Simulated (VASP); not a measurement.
# TeAs (I4mm) in VASP: further runs, part 2 of 2

VASP 6.6.1. The steps go on from the part before.

**6. Single point, PBEsol+D3(BJ) (all Te atoms moved +0.188 Å, as atom 1 along Cartesian [0 0 1])**

INCAR reads:

```
PREC = Accurate ; ENCUT = 520
EDIFF = 1E-6 ; ISMEAR = 0
SIGMA = 0.15 ; LREAL = False
LASPH = True ; NELM = 60
ALGO = Normal ; ISIF = 2
LWAVE = False ; LCHARG = False
GGA = PS ; IVDW = 12
NBANDS = 12
```

KPOINTS reads:

```
regular mesh
0
Gamma
  14 14 14
```

POSCAR reads:

```
TeAs
1.0
    0.0000000000      2.9676670000      2.9676670000
    2.9676670000      0.0000000000      2.9676670000
    2.9676670000      2.9676670000      0.0000000000
Te As
1 1
Direct
    0.5315904716      0.5315904716      0.4684095284
    0.0000000000      0.0000000000      0.0000000000
```

Potentials or basis: VASP PAW PBE potentials, release 64 (Te, As).

Started as:

```sh
cat potpaw_PBE.64/Te/POTCAR potpaw_PBE.64/As/POTCAR > POTCAR
mpirun -np 1 vasp_std > vasp.out
```

OUTCAR:

```text
PREC = Accurate
   ENCUT = 520
   EDIFF = 1E-6
   ISMEAR = 0
   LREAL = False
   LASPH = True
   NELM = 60
   ISIF = 2
   GGA = PS
   IVDW = 12
 IVDW          = 12

 ion  position               nearest neighbor table
   1  0.532  0.532  0.468-   2 2.78   2 2.97   2 2.97   2 2.97   2 2.97   2 3.16
   2  0.000  0.000  0.000-   1 2.78   1 2.97   1 2.97   1 2.97   1 2.97   1 3.16

  LATTYP: Found a face centered cubic cell.
 ALAT       =     5.9353340000

  Lattice vectors:

 A1 = (   0.0000000000,   2.9676670000,   2.9676670000)
 A2 = (   2.9676670000,   0.0000000000,   2.9676670000)
 A3 = (   2.9676670000,   2.9676670000,   0.0000000000)

Analysis of symmetry for initial positions (statically):
=====================================================================
 Subroutine PRICEL returns:
 Original cell was already a primitive cell.

 Routine SETGRP: Setting up the symmetry group for a
 face centered cubic supercell.

 Subroutine GETGRP returns: Found  8 space group operations
 (whereof  8 operations were pure point group operations)
 out of a pool of 48 trial point group operations.

The static configuration has the point symmetry C_4v.

Analysis of symmetry for dynamics (positions and initial velocities):
=====================================================================
 Subroutine PRICEL returns:
 Original cell was already a primitive cell.

 Routine SETGRP: Setting up the symmetry group for a
 face centered cubic supercell.

 Subroutine GETGRP returns: Found  8 space group operations
 (whereof  8 operations were pure point group operations)
 out of a pool of 48 trial point group operations.

The dynamic configuration has the point symmetry C_4v.

 Subroutine INISYM returns: Found  8 space group operations
 (whereof  8 operations are pure point group operations),
 and found     1 'primitive' translations

----------------------------------------------------------------------------------------

                                     Primitive cell

  volume of cell :      52.2728

  direct lattice vectors                    reciprocal lattice vectors
     0.000000000  2.967667000  2.967667000    -0.168482515  0.168482515  0.168482515
     2.967667000  0.000000000  2.967667000     0.168482515 -0.168482515  0.168482515
     2.967667000  2.967667000  0.000000000     0.168482515  0.168482515 -0.168482515

  length of vectors
     4.196914920  4.196914920  4.196914920     0.291820276  0.291820276  0.291820276

  position of ions in fractional coordinates (direct lattice)
     0.531590472  0.531590472  0.468409528
     0.000000000  0.000000000  0.000000000

  ion indices of the primitive-cell ions
   primitive index   ion index
                 1           1
                 2           2

----------------------------------------------------------------------------------------

 KPOINTS: regular mesh

Automatic generation of k-mesh.
 Grid dimensions read from file:
 generate k-points for:   14   14   14

 Generating k-lattice:

  Cartesian coordinates                     Fractional coordinates (reciprocal lattice)
    -0.012034465  0.012034465  0.012034465     0.071428571  0.000000000  0.000000000
     0.012034465 -0.012034465  0.012034465     0.000000000  0.071428571  0.000000000
     0.012034465  0.012034465 -0.012034465     0.000000000  0.000000000  0.071428571

  Length of vectors
[... 39 lines left out ...]
   total plane-waves  NPLWV =  32768
   dimension x,y,z NGX =    32 NGY =   32 NGZ =   32
   dimension x,y,z NGXF=    64 NGYF=   64 NGZF=   64
   ions per type =               1   1
   NGX,Y,Z   is equivalent  to a cutoff of  12.68, 12.68, 12.68 a.u.
   NGXF,Y,Z  is equivalent  to a cutoff of  25.35, 25.35, 25.35 a.u.
 SYSTEM =  unknown system
   PREC   = accura    normal or accurate (medium, high low for compatibility)
   ISTART =      0    job   : 0-new  1-cont  2-samecut
   ICHARG =      2    charge: 1-file 2-atom 10-const
   ISPIN  =      1    spin polarized calculation?
   LNONCOLLINEAR =      F non collinear calculations
   LSORBIT =      F    spin-orbit coupling
   LASPH  =      T    aspherical Exc in radial PAW
   ENCUT  =  520.0 eV  38.22 Ry    6.18 a.u.   7.80  7.80  7.80*2*pi/ulx,y,z
   NELM   =     60;   NELMIN=  2; NELMDL= -5     # of ELM steps
   EDIFF  = 0.1E-05   stopping-criterion for ELM
   LREAL  =      F    real-space projection
   EDIFFG = 0.1E-04   stopping-criterion for IOM
   NSW    =      0    number of steps for IOM
   IBRION =     -1    ionic relax: 0-MD 1-quasi-New 2-CG
   NFREE  =      0    steps in history (QN), initial steepest desc. (CG)
   ISIF   =      2    stress and relaxation
   ISYM   =      2    0-nonsym 1-usesym 2-fastsym
   POTIM  = 0.5000    time-step for ionic-motion
   TEBEG  =    0.0;   TEEND  =   0.0 temperature during run
   PSTRESS=    0.0 pullay stress
   NELECT =      11.0000    total number of electrons
   NUPDOWN=      -1.0000    fix difference up-down
   EMIN   =  10.00;   EMAX   =-10.00  energy-range for DOS
   EFERMI =   0.00;   METHOD = LEGACY
   ISMEAR =     0;   SIGMA  =   0.15  broadening in eV -4-tet -1-fermi 0-gaus
   EFERMI_NEDOS =   21; number of points for ismear=-14 and -15
   IALGO  =     38    algorithm
   IMIX   =      4    mixing-type and parameters
     AMIX     =   0.40;   BMIX     =  1.00
     AMIX_MAG =   1.60;   BMIX_MAG =  1.00
  volume/ion in A,a.u.               =      26.14       176.38
  Fermi-wavevector in a.u.,A,eV,Ry     =   0.973749  1.840120 12.900881  0.948188
  Thomas-Fermi vector in A             =   2.104154
   LORBIT       =      0    0 simple, 1 ext, 2 COOP (PROOUT), +10 PAW based schemes
   GGA     = PS    functional components
   LHFCALC =     F    Hartree Fock is set to
   AEXX    =    0.0000 exact exchange contribution
   IVDW    =    12    specifies the selected vdW correction
   LEPSILON=     F    determine dielectric tensor
   LRPA    =     F    only Hartree local field effects (RPA)
 non-spin polarized calculation
 Gauss-broadening in eV      SIGMA  =   0.15
  energy-cutoff  :      520.00
  volume of cell :       52.27
 maximum number of plane-waves:      1423
   NGX = 15   NGY = 15   NGZ = 15

 number of electron      11.0000000 magnetization

 Free energy of the ion-electron system (eV)
  ---------------------------------------------------
  ext. energy  EPLUGINS =         0.00000000
  ---------------------------------------------------
  free energy    TOTEN  =        -8.43378514 eV

  energy without entropy =       -8.42337396  energy(sigma->0) =       -8.42857955

 E-fermi :   6.3230     XC(G=0):  -9.9120

 val. band max:        6.2723430289   @ k =   0.0000  -0.4286   0.1429
 cond. band min:       6.3255390765   @ k =   0.0000  -0.1429   0.1429
 fundamental gap:      0.0531960476
 Fermi energy:         6.3230194846

 k-point     1 :       0.0000    0.0000    0.0000
  band No.  band energies     occupation
      1      -7.9887      2.00000
      2      -0.7279      2.00000
      3       3.5471      2.00000
      4       3.7718      2.00000
      5       3.7718      2.00000
      6       8.3420      0.00000
      7       8.3420      0.00000
      8       8.6998      0.00000
      9      11.2330      0.00000
     10      11.3976      0.00000
     11      11.3976      0.00000
     12      13.2761      0.00000
[... 331 lines left out ...]
 k-point    24 :       0.0000   -0.4286    0.0714
  band No.  band energies     occupation
      1      -5.9299      2.00000
      2      -4.6269      2.00000
      3       3.3535      2.00000
      4       4.1501      2.00000
      5       4.5250      2.00000
      6       5.6100      2.00000
      7       5.8604      1.99999
      8       6.8346      0.00000
      9      13.6177      0.00000
     10      14.7438      0.00000
     11      15.0257      0.00000
     12      16.2368      0.00000

 [... further k-points ...]

------------------------ aborting loop because EDIFF is reached ----------------------------------------

 Edisp (eV)   -0.81645

 E8    (eV) :    -0.5415

  FORCE on cell =-STRESS in cart. coord.  units (eV):
  Direction    XX          YY          ZZ          XY          YZ          ZX
  --------------------------------------------------------------------------------------
  -------------------------------------------------------------------------------------
  Total      -1.50717    -1.50717    -1.29746     0.00000     0.00000     0.00000
  in kB     -46.19522   -46.19522   -39.76756     0.00000     0.00000     0.00000
  external pressure =      -44.05 kB  Pullay stress =        0.00 kB

 VOLUME and BASIS-vectors are now :
 -----------------------------------------------------------------------------
  energy-cutoff  :      520.00
  volume of cell :       52.27
      direct lattice vectors                 reciprocal lattice vectors
     0.000000000  2.967667000  2.967667000    -0.168482515  0.168482515  0.168482515
     2.967667000  0.000000000  2.967667000     0.168482515 -0.168482515  0.168482515
     2.967667000  2.967667000  0.000000000     0.168482515  0.168482515 -0.168482515

 POSITION                                       TOTAL-FORCE (eV/Angst)
 -----------------------------------------------------------------------------------
      2.96767      2.96767      3.15517         0.000000      0.000000     -0.563503
      0.00000      0.00000      0.00000         0.000000      0.000000      0.563503
 -----------------------------------------------------------------------------------
    total drift:                                0.000000      0.000000      0.000066

  FREE ENERGIE OF THE ION-ELECTRON SYSTEM (eV)
  ---------------------------------------------------
  free  energy   TOTEN  =        -9.2502306085 eV

  energy  without entropy=       -9.2398194319  energy(sigma->0) =       -9.24502502
```

OSZICAR:

```text
N       E                     dE             d eps       ncg     rms          rms(c)
DAV:   1     0.286770191394E+02    0.28677E+02   -0.42643E+03  5856   0.724E+02
DAV:   2    -0.679839463397E+01   -0.35475E+02   -0.33668E+02  8020   0.112E+02
DAV:   3    -0.844007182763E+01   -0.16417E+01   -0.16293E+01  7392   0.239E+01
DAV:   4    -0.845584235031E+01   -0.15771E-01   -0.15767E-01  6856   0.286E+00
DAV:   5    -0.845609511675E+01   -0.25277E-03   -0.25276E-03  7308   0.379E-01    0.820E+00
DAV:   6    -0.843484783706E+01    0.21247E-01   -0.81429E-02  6556   0.104E+00    0.494E+00
DAV:   7    -0.843416991353E+01    0.67792E-03   -0.19921E-02  7240   0.677E-01    0.101E+00
DAV:   8    -0.843378410662E+01    0.38581E-03   -0.36192E-03  6512   0.277E-01    0.192E-01
DAV:   9    -0.843378608300E+01   -0.19764E-05   -0.27220E-04  7352   0.106E-01    0.499E-02
DAV:  10    -0.843378513928E+01    0.94371E-06   -0.77330E-06  6932   0.180E-02
   1 F= -.92502306E+01 E0= -.92450250E+01  d E =-.104112E-01
```

Run time: 43 s. Hardware: 1 thread of AMD EPYC 9R45 (Zen 5), shared host; peak memory 0.28 GiB.

What came out:

- Free energy: -9.2502 eV
- Pressure: -4.4 GPa
- Largest force: 0.564 eV/Å
- Dispersion energy per atom: -0.408 eV

Forces in eV/Å, atoms in the order of the input:
```
Te   0.000  0.000 -0.564
As   0.000  0.000  0.564
```

Caveat: the cell differs from its parent crystal (all Te atoms moved +0.188 Å, as atom 1 along Cartesian [0 0 1]); the PAW data sets were made with another functional, which shifts forces and pressure a little; spin-orbit coupling is left out, which moves the levels of the heavy elements; pairwise dispersion overbinds metals, which lowers pressure and volume.
